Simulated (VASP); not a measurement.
# TePd (P6_3/mmc) in VASP: single point with r2SCAN

Aim: the single point of TePd with r2SCAN.

All numbers are computed with VASP 6.6.1; they aren't measurements. Logs are shortened: lines on timing, memory, paths and dates and some standing lists are left out, and cuts for length are marked.

### 1 The cell of the first run

Symmetry: P6_3/mmc, No. 194, hexagonal system. The conventional cell has a = 4.360 Å, b = 4.360 Å, c = 5.955 Å, α = 90.00°, β = 90.00°, γ = 120.00°. Te (site symmetry -6m2) is surrounded by 6 Pd at 2.92 Å. Pd (site symmetry -3m) has 6 Te at 2.92 Å and 2 Pd at 2.98 Å as nearest neighbours.

### 2 Single point, r2SCAN (strain +0.050 along x and y, +0.050 along z, atoms carried along)

POSCAR

```
TePd
1.0
    4.3597031454      0.0000000000      0.0000000000
   -2.1798515727      3.7756136769      0.0000000000
    0.0000000000      0.0000000000      5.9554950000
Te Pd
2 2
Direct
    0.3333333333      0.6666666667      0.2500000000
    0.6666666667      0.3333333333      0.7500000000
    0.0000000000      0.0000000000      0.0000000000
    0.0000000000      0.0000000000      0.5000000000
```

INCAR.step1

```
  ALGO = Normal
  EDIFF = 1E-4
  ENCUT = 520
  GGA = PE
  ISMEAR = 0
  LASPH = True
  LCHARG = False
  LREAL = False
  LWAVE = True
  NBANDS = 24
  NELM = 60
  PREC = Accurate
  SIGMA = 0.15
```

INCAR.step2

```
  ALGO = Normal
  EDIFF = 1E-6
  ENCUT = 520
  ISIF = 2
  ISMEAR = 0
  ISTART = 1
  LASPH = True
  LCHARG = False
  LMIXTAU = True
  LREAL = False
  LWAVE = False
  METAGGA = R2SCAN
  NBANDS = 24
  NELM = 60
  PREC = Accurate
  SIGMA = 0.15
```

KPOINTS

```
k-points
0
Gamma
  12 12 8
```

Potentials or basis: VASP PAW PBE potentials, release 64 (Te, Pd).

Launch:

```console
cat potpaw_PBE.64/Te/POTCAR potpaw_PBE.64/Pd/POTCAR > POTCAR
cp INCAR.step1 INCAR
mpirun -np 1 vasp_std > vasp.out
cp INCAR.step2 INCAR
mpirun -np 1 vasp_std > vasp.out
```

OUTCAR:

```text
EDIFF = 1E-6
   ENCUT = 520
   ISIF = 2
   ISMEAR = 0
   ISTART = 1
   LASPH = True
   LREAL = False
   METAGGA = R2SCAN
   NELM = 60
   PREC = Accurate

 ion  position               nearest neighbor table
   1  0.333  0.667  0.250-   3 2.92   4 2.92   3 2.92   4 2.92   3 2.92   4 2.92
   2  0.667  0.333  0.750-   3 2.92   4 2.92   3 2.92   4 2.92   3 2.92   4 2.92
   3  0.000  0.000  0.000-   1 2.92   2 2.92   2 2.92   1 2.92   2 2.92   1 2.92   4 2.98   4 2.98

   4  0.000  0.000  0.500-   1 2.92   2 2.92   2 2.92   1 2.92   2 2.92   1 2.92   3 2.98   3 2.98

  LATTYP: Found a hexagonal cell.
 ALAT       =     4.3597031454
 C/A-ratio  =     1.3660322277

  Lattice vectors:

 A1 = (   4.3597031454,   0.0000000000,   0.0000000000)
 A2 = (  -2.1798515727,   3.7756136769,   0.0000000000)
 A3 = (   0.0000000000,   0.0000000000,   5.9554950000)

Analysis of symmetry for initial positions (statically):
=====================================================================
 Subroutine PRICEL returns:
 Original cell was already a primitive cell.

 Routine SETGRP: Setting up the symmetry group for a
 hexagonal supercell.

 Subroutine GETGRP returns: Found 24 space group operations
 (whereof 12 operations were pure point group operations)
 out of a pool of 24 trial point group operations.

The static configuration has the point symmetry D_3d.
 The point group associated with its full space group is D_6h.

Analysis of symmetry for dynamics (positions and initial velocities):
=====================================================================
 Subroutine PRICEL returns:
 Original cell was already a primitive cell.

 Routine SETGRP: Setting up the symmetry group for a
 hexagonal supercell.

 Subroutine GETGRP returns: Found 24 space group operations
 (whereof 12 operations were pure point group operations)
 out of a pool of 24 trial point group operations.

The dynamic configuration has the point symmetry D_3d.
 The point group associated with its full space group is D_6h.

 Subroutine INISYM returns: Found 24 space group operations
 (whereof 12 operations are pure point group operations),
 and found     1 'primitive' translations

----------------------------------------------------------------------------------------

                                     Primitive cell

  volume of cell :      98.0308

  direct lattice vectors                    reciprocal lattice vectors
     4.359703145  0.000000000  0.000000000     0.229373415  0.132428803  0.000000000
    -2.179851573  3.775613677  0.000000000     0.000000000  0.264857606  0.000000000
     0.000000000  0.000000000  5.955495000     0.000000000  0.000000000  0.167912155

  length of vectors
     4.359703145  4.359703145  5.955495000     0.264857606  0.264857606  0.167912155

  position of ions in fractional coordinates (direct lattice)
     0.333333333  0.666666667  0.250000000
     0.666666667  0.333333333  0.750000000
     0.000000000  0.000000000  0.000000000
     0.000000000  0.000000000  0.500000000

  ion indices of the primitive-cell ions
   primitive index   ion index
                 1           1
                 2           2
                 3           3
                 4           4

----------------------------------------------------------------------------------------

 KPOINTS: k-points

Automatic generation of k-mesh.
 Grid dimensions read from file:
 generate k-points for:   12   12    8

 Generating k-lattice:

  Cartesian coordinates                     Fractional coordinates (reciprocal lattice)
     0.019114451  0.011035734  0.000000000     0.083333333  0.000000000  0.000000000
     0.000000000  0.022071467  0.000000000     0.000000000  0.083333333  0.000000000
     0.000000000  0.000000000  0.020989019     0.000000000  0.000000000  0.125000000

  Length of vectors
     0.022071467  0.022071467  0.020989019

  Shift w.r.t. Gamma in fractional coordinates (k-lattice)
     0.000000000  0.000000000  0.000000000

 Subroutine IBZKPT returns following result:
 ===========================================

 Found     95 irreducible k-points:

 Following reciprocal coordinates:
            Coordinates               Weight
  0.000000  0.000000  0.000000      1.000000
  0.083333 -0.000000  0.000000      6.000000
  0.166667 -0.000000  0.000000      6.000000
  0.250000 -0.000000  0.000000      6.000000
  0.333333  0.000000  0.000000      6.000000
  0.416667 -0.000000  0.000000      6.000000
[... 16 lines left out ...]
  0.250000 -0.000000  0.125000     12.000000
  0.333333  0.000000  0.125000     12.000000
 [... further k-points ...]
   k-points           NKPTS =     95   k-points in BZ     NKDIM =     95   number of bands    NBANDS=     24
   number of dos      NEDOS =    301   number of ions     NIONS =      4
   total plane-waves  NPLWV =  49152
   dimension x,y,z NGX =    32 NGY =   32 NGZ =   48
   dimension x,y,z NGXF=    64 NGYF=   64 NGZF=   96
   ions per type =               2   2
   NGX,Y,Z   is equivalent  to a cutoff of  12.20, 12.20, 13.40 a.u.
   NGXF,Y,Z  is equivalent  to a cutoff of  24.40, 24.40, 26.80 a.u.
 SYSTEM =  unknown system
   PREC   = accura    normal or accurate (medium, high low for compatibility)
   ISTART =      1    job   : 0-new  1-cont  2-samecut
   ICHARG =      0    charge: 1-file 2-atom 10-const
   ISPIN  =      1    spin polarized calculation?
   LNONCOLLINEAR =      F non collinear calculations
   LSORBIT =      F    spin-orbit coupling
   LASPH  =      T    aspherical Exc in radial PAW
   ENCUT  =  520.0 eV  38.22 Ry    6.18 a.u.   8.11  8.11 11.07*2*pi/ulx,y,z
   NELM   =     60;   NELMIN=  2; NELMDL=  0     # of ELM steps
   EDIFF  = 0.1E-05   stopping-criterion for ELM
   LREAL  =      F    real-space projection
   EDIFFG = 0.1E-04   stopping-criterion for IOM
   NSW    =      0    number of steps for IOM
   IBRION =     -1    ionic relax: 0-MD 1-quasi-New 2-CG
   NFREE  =      0    steps in history (QN), initial steepest desc. (CG)
   ISIF   =      2    stress and relaxation
   ISYM   =      2    0-nonsym 1-usesym 2-fastsym
   POTIM  = 0.5000    time-step for ionic-motion
   TEBEG  =    0.0;   TEEND  =   0.0 temperature during run
   PSTRESS=    0.0 pullay stress
   NELECT =      32.0000    total number of electrons
   NUPDOWN=      -1.0000    fix difference up-down
   EMIN   =  10.00;   EMAX   =-10.00  energy-range for DOS
   EFERMI =   0.00;   METHOD = LEGACY
   ISMEAR =     0;   SIGMA  =   0.15  broadening in eV -4-tet -1-fermi 0-gaus
   EFERMI_NEDOS =   21; number of points for ismear=-14 and -15
   IALGO  =     38    algorithm
   IMIX   =      4    mixing-type and parameters
     AMIX     =   0.40;   BMIX     =  1.00
     AMIX_MAG =   1.60;   BMIX_MAG =  1.00
  volume/ion in A,a.u.               =      24.51       165.39
  Fermi-wavevector in a.u.,A,eV,Ry     =   1.127208  2.130114 17.287532  1.270598
  Thomas-Fermi vector in A             =   2.263893
   LORBIT       =      0    0 simple, 1 ext, 2 COOP (PROOUT), +10 PAW based schemes
   METAGGA = R2SCAN    functional components
   LHFCALC =     F    Hartree Fock is set to
   AEXX    =    0.0000 exact exchange contribution
   IVDW    =     0    specifies the selected vdW correction
   LEPSILON=     F    determine dielectric tensor
   LRPA    =     F    only Hartree local field effects (RPA)
 non-spin polarized calculation
 Gauss-broadening in eV      SIGMA  =   0.15
  energy-cutoff  :      520.00
  volume of cell :       98.03
 maximum number of plane-waves:      2662
   NGX = 17   NGY = 17   NGZ = 23

 number of electron      32.0000003 magnetization

 Free energy of the ion-electron system (eV)
  ---------------------------------------------------
  ext. energy  EPLUGINS =         0.00000000
  ---------------------------------------------------
  free energy    TOTEN  =       -97.82438816 eV

  energy without entropy =      -97.79742552  energy(sigma->0) =      -97.81090684

 E-fermi :   6.9230     XC(G=0): -10.9701

 val. band max:        6.9222257091   @ k =   0.2500   0.0833   0.3750
 cond. band min:       6.9248075317   @ k =   0.3333   0.2500   0.0000
 fundamental gap:      0.0025818226
 Fermi energy:         6.9230491963

 k-point     1 :       0.0000    0.0000    0.0000
  band No.  band energies     occupation
      1      -5.9682      2.00000
      2      -4.1457      2.00000
      3       1.2998      2.00000
      4       2.2654      2.00000
      5       2.2654      2.00000
      6       3.2728      2.00000
[... 16 lines left out ...]
     23      15.2205      0.00000
     24      15.2205      0.00000

 k-point     2 :       0.0833   -0.0000    0.0000
  band No.  band energies     occupation
      1      -5.9169      2.00000
      2      -4.1597      2.00000
      3       1.3779      2.00000
      4       2.2860      2.00000
      5       2.3161      2.00000
      6       3.2505      2.00000
[... 16 lines left out ...]
     23      14.3020      0.00000
     24      14.7563      0.00000

 k-point     3 :       0.1667   -0.0000    0.0000
  band No.  band energies     occupation
      1      -5.7684      2.00000
      2      -4.2007      2.00000
      3       1.6069      2.00000
      4       2.3413      2.00000
      5       2.4614      2.00000
      6       3.1060      2.00000
[... 16 lines left out ...]
     23      13.5342      0.00000
     24      14.0160      0.00000

 k-point     4 :       0.2500   -0.0000    0.0000
  band No.  band energies     occupation
      1      -5.5397      2.00000
      2      -4.2677      2.00000
      3       1.9671      2.00000
      4       2.4110      2.00000
      5       2.5157      2.00000
      6       2.7673      2.00000
[... 16 lines left out ...]
     23      13.5298      0.00000
     24      14.1792      0.00000

 k-point     5 :       0.3333    0.0000    0.0000
  band No.  band energies     occupation
      1      -5.2620      2.00000
      2      -4.3623      2.00000
      3       1.8952      2.00000
      4       2.4037      2.00000
      5       2.4656      2.00000
      6       3.0265      2.00000
[... 451 lines left out ...]
 k-point    22 :       0.1667   -0.0000    0.1250
  band No.  band energies     occupation
      1      -5.7225      2.00000
      2      -4.2827      2.00000
      3       1.6608      2.00000
      4       2.3861      2.00000
      5       2.5905      2.00000
      6       3.1394      2.00000
[... 16 lines left out ...]
     23      13.4604      0.00000
     24      14.1211      0.00000

 k-point    23 :       0.2500   -0.0000    0.1250
  band No.  band energies     occupation
      1      -5.4995      2.00000
      2      -4.3272      2.00000
      3       1.8856      2.00000
      4       2.4520      2.00000
      5       2.5626      2.00000
      6       2.9169      2.00000
[... 16 lines left out ...]
     23      13.7925      0.00000
     24      14.2051      0.00000

 k-point    24 :       0.3333    0.0000    0.1250
  band No.  band energies     occupation
      1      -5.2302      2.00000
      2      -4.3986      2.00000
      3       1.8514      2.00000
      4       2.2644      2.00000
      5       2.5027      2.00000
      6       3.2670      2.00000
[... 16 lines left out ...]
     23      14.2976      0.00000
     24      15.0569      0.00000

 [... further k-points ...]
[... 5 lines left out ...]
  --------------------------------------------------------------------------------------
  -------------------------------------------------------------------------------------
  Total       -5.8164959     -5.8164959     -5.2994251      0.0000000     -0.0000000      0.0000000
  in kB      -95.0625970    -95.0625970    -86.6117879      0.0000000     -0.0000000      0.0000000
  external PRESSURE =     -92.2456606 kB  Pullay stress =       0.0000000 kB

 VOLUME and BASIS-vectors are now :
 -----------------------------------------------------------------------------
  energy-cutoff  :      520.00
  volume of cell :       98.03
      direct lattice vectors                 reciprocal lattice vectors
     4.359703145  0.000000000  0.000000000     0.229373415  0.132428803  0.000000000
    -2.179851573  3.775613677  0.000000000     0.000000000  0.264857606  0.000000000
     0.000000000  0.000000000  5.955495000     0.000000000  0.000000000  0.167912155

 POSITION                                       TOTAL-FORCE (eV/Angst)
 -----------------------------------------------------------------------------------
     -0.00000      2.51708      1.48887        -0.000000      0.000000      0.000000
      2.17985      1.25854      4.46662         0.000000     -0.000000      0.000000
      0.00000      0.00000      0.00000         0.000000      0.000000      0.000000
      0.00000      0.00000      2.97775         0.000000      0.000000      0.000000
 -----------------------------------------------------------------------------------
    total drift:                               -0.000000      0.000000      0.000000

  FREE ENERGIE OF THE ION-ELECTRON SYSTEM (eV)
  ---------------------------------------------------
  free  energy   TOTEN  =       -97.8243881617 eV

  energy  without entropy=      -97.7974255208  energy(sigma->0) =      -97.81090684
```

Run time: 7.8 min. Hardware: 1 thread of Intel Xeon 6975P-C, shared host; peak memory 0.37 GiB.

What came out:

```yaml
Free_energy: -97.8244 eV
Pressure: -9.2 GPa
Band_gap_on_the_k_mesh: none (metal or under the smearing width)
```

Levels at points of the mesh, in eV from the Fermi level:
```
           k point  band 14  band 15  band 16  band 17  band 18  band 19
(0.00, 0.00, 0.00)    -1.02    -0.31     0.30     1.49     1.49     2.94
(0.50, 0.00, 0.00)    -1.82    -1.79    -1.45     0.73     1.85     4.13
(0.00, 0.00, 0.50)    -1.62     0.69     0.69     0.69     0.69     4.49
(0.50, 0.00, 0.50)    -2.18    -0.29    -0.29     0.33     0.33     3.53
```

Caveat: the PAW data sets were made with another functional, which shifts forces and pressure a little.
